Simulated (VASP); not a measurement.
## SbPb under changes of volume

One of the cells (32.224 Å³/atom); the others are scaled copies at fixed shape and fractional positions:

```xyz
2
Lattice="0.0000 3.1822 3.1822 3.1822 0.0000 3.1822 3.1822 3.1822 0.0000" Properties=species:S:1:pos:R:3 pbc="T T T"
Pb    0.0000    0.0000    0.0000
Sb    3.1822    3.1822    3.1822
```

The cell comes from a database or a generator and needn't be the stable form of this composition.

| Property | Result |
| --- | --- |
| Program | VASP 6.6.1 |
| Functional | PBE |
| Potentials or basis | VASP PAW PBE potentials, release 64 (Pb_d, Sb) |
| Cutoff | 520 eV |
| k mesh | 7 × 7 × 7 |
| Occupations | fermi-dirac, width 0.05 eV |
| Spin | no spin polarisation |

```tsv
volume (Å³/atom)	energy over the lowest point (meV/atom)	pressure (GPa)
29.696	38.14	4.8
30.328	21.79	3.5
30.960	?	?
32.224	0.00	0.3
32.855	0.24	-0.5
33.487	3.55	-1.2
```

Q: What does the run at 30.960 Å³/atom give?

A: Energy over the lowest point 10.34 meV/atom; pressure 2.3 GPa.

Worked out: A Birch-Murnaghan fit of order 3 (a polynomial in V^(-2/3)) to the other rows has its minimum at 32.49 Å³/atom with B0 = V·E''(V) = 43 GPa and B' = 4.9. It gives 10.33 meV/atom at 30.960 Å³/atom, against the run's 10.34, and -dE/dV = 2.3 GPa, against 2.3.

Energies are extrapolated to zero smearing.

Run times: 6 timed runs behind this (PBE equation of state; inputs of 2 atoms) took 20 to 26 s of wall time each (median 23 s), on one MPI rank of Intel Xeon Platinum 8488C (Sapphire Rapids). Launch command: `mpirun -np 1 vasp_std > vasp.out`. The hosts were shared, so the times are rough.
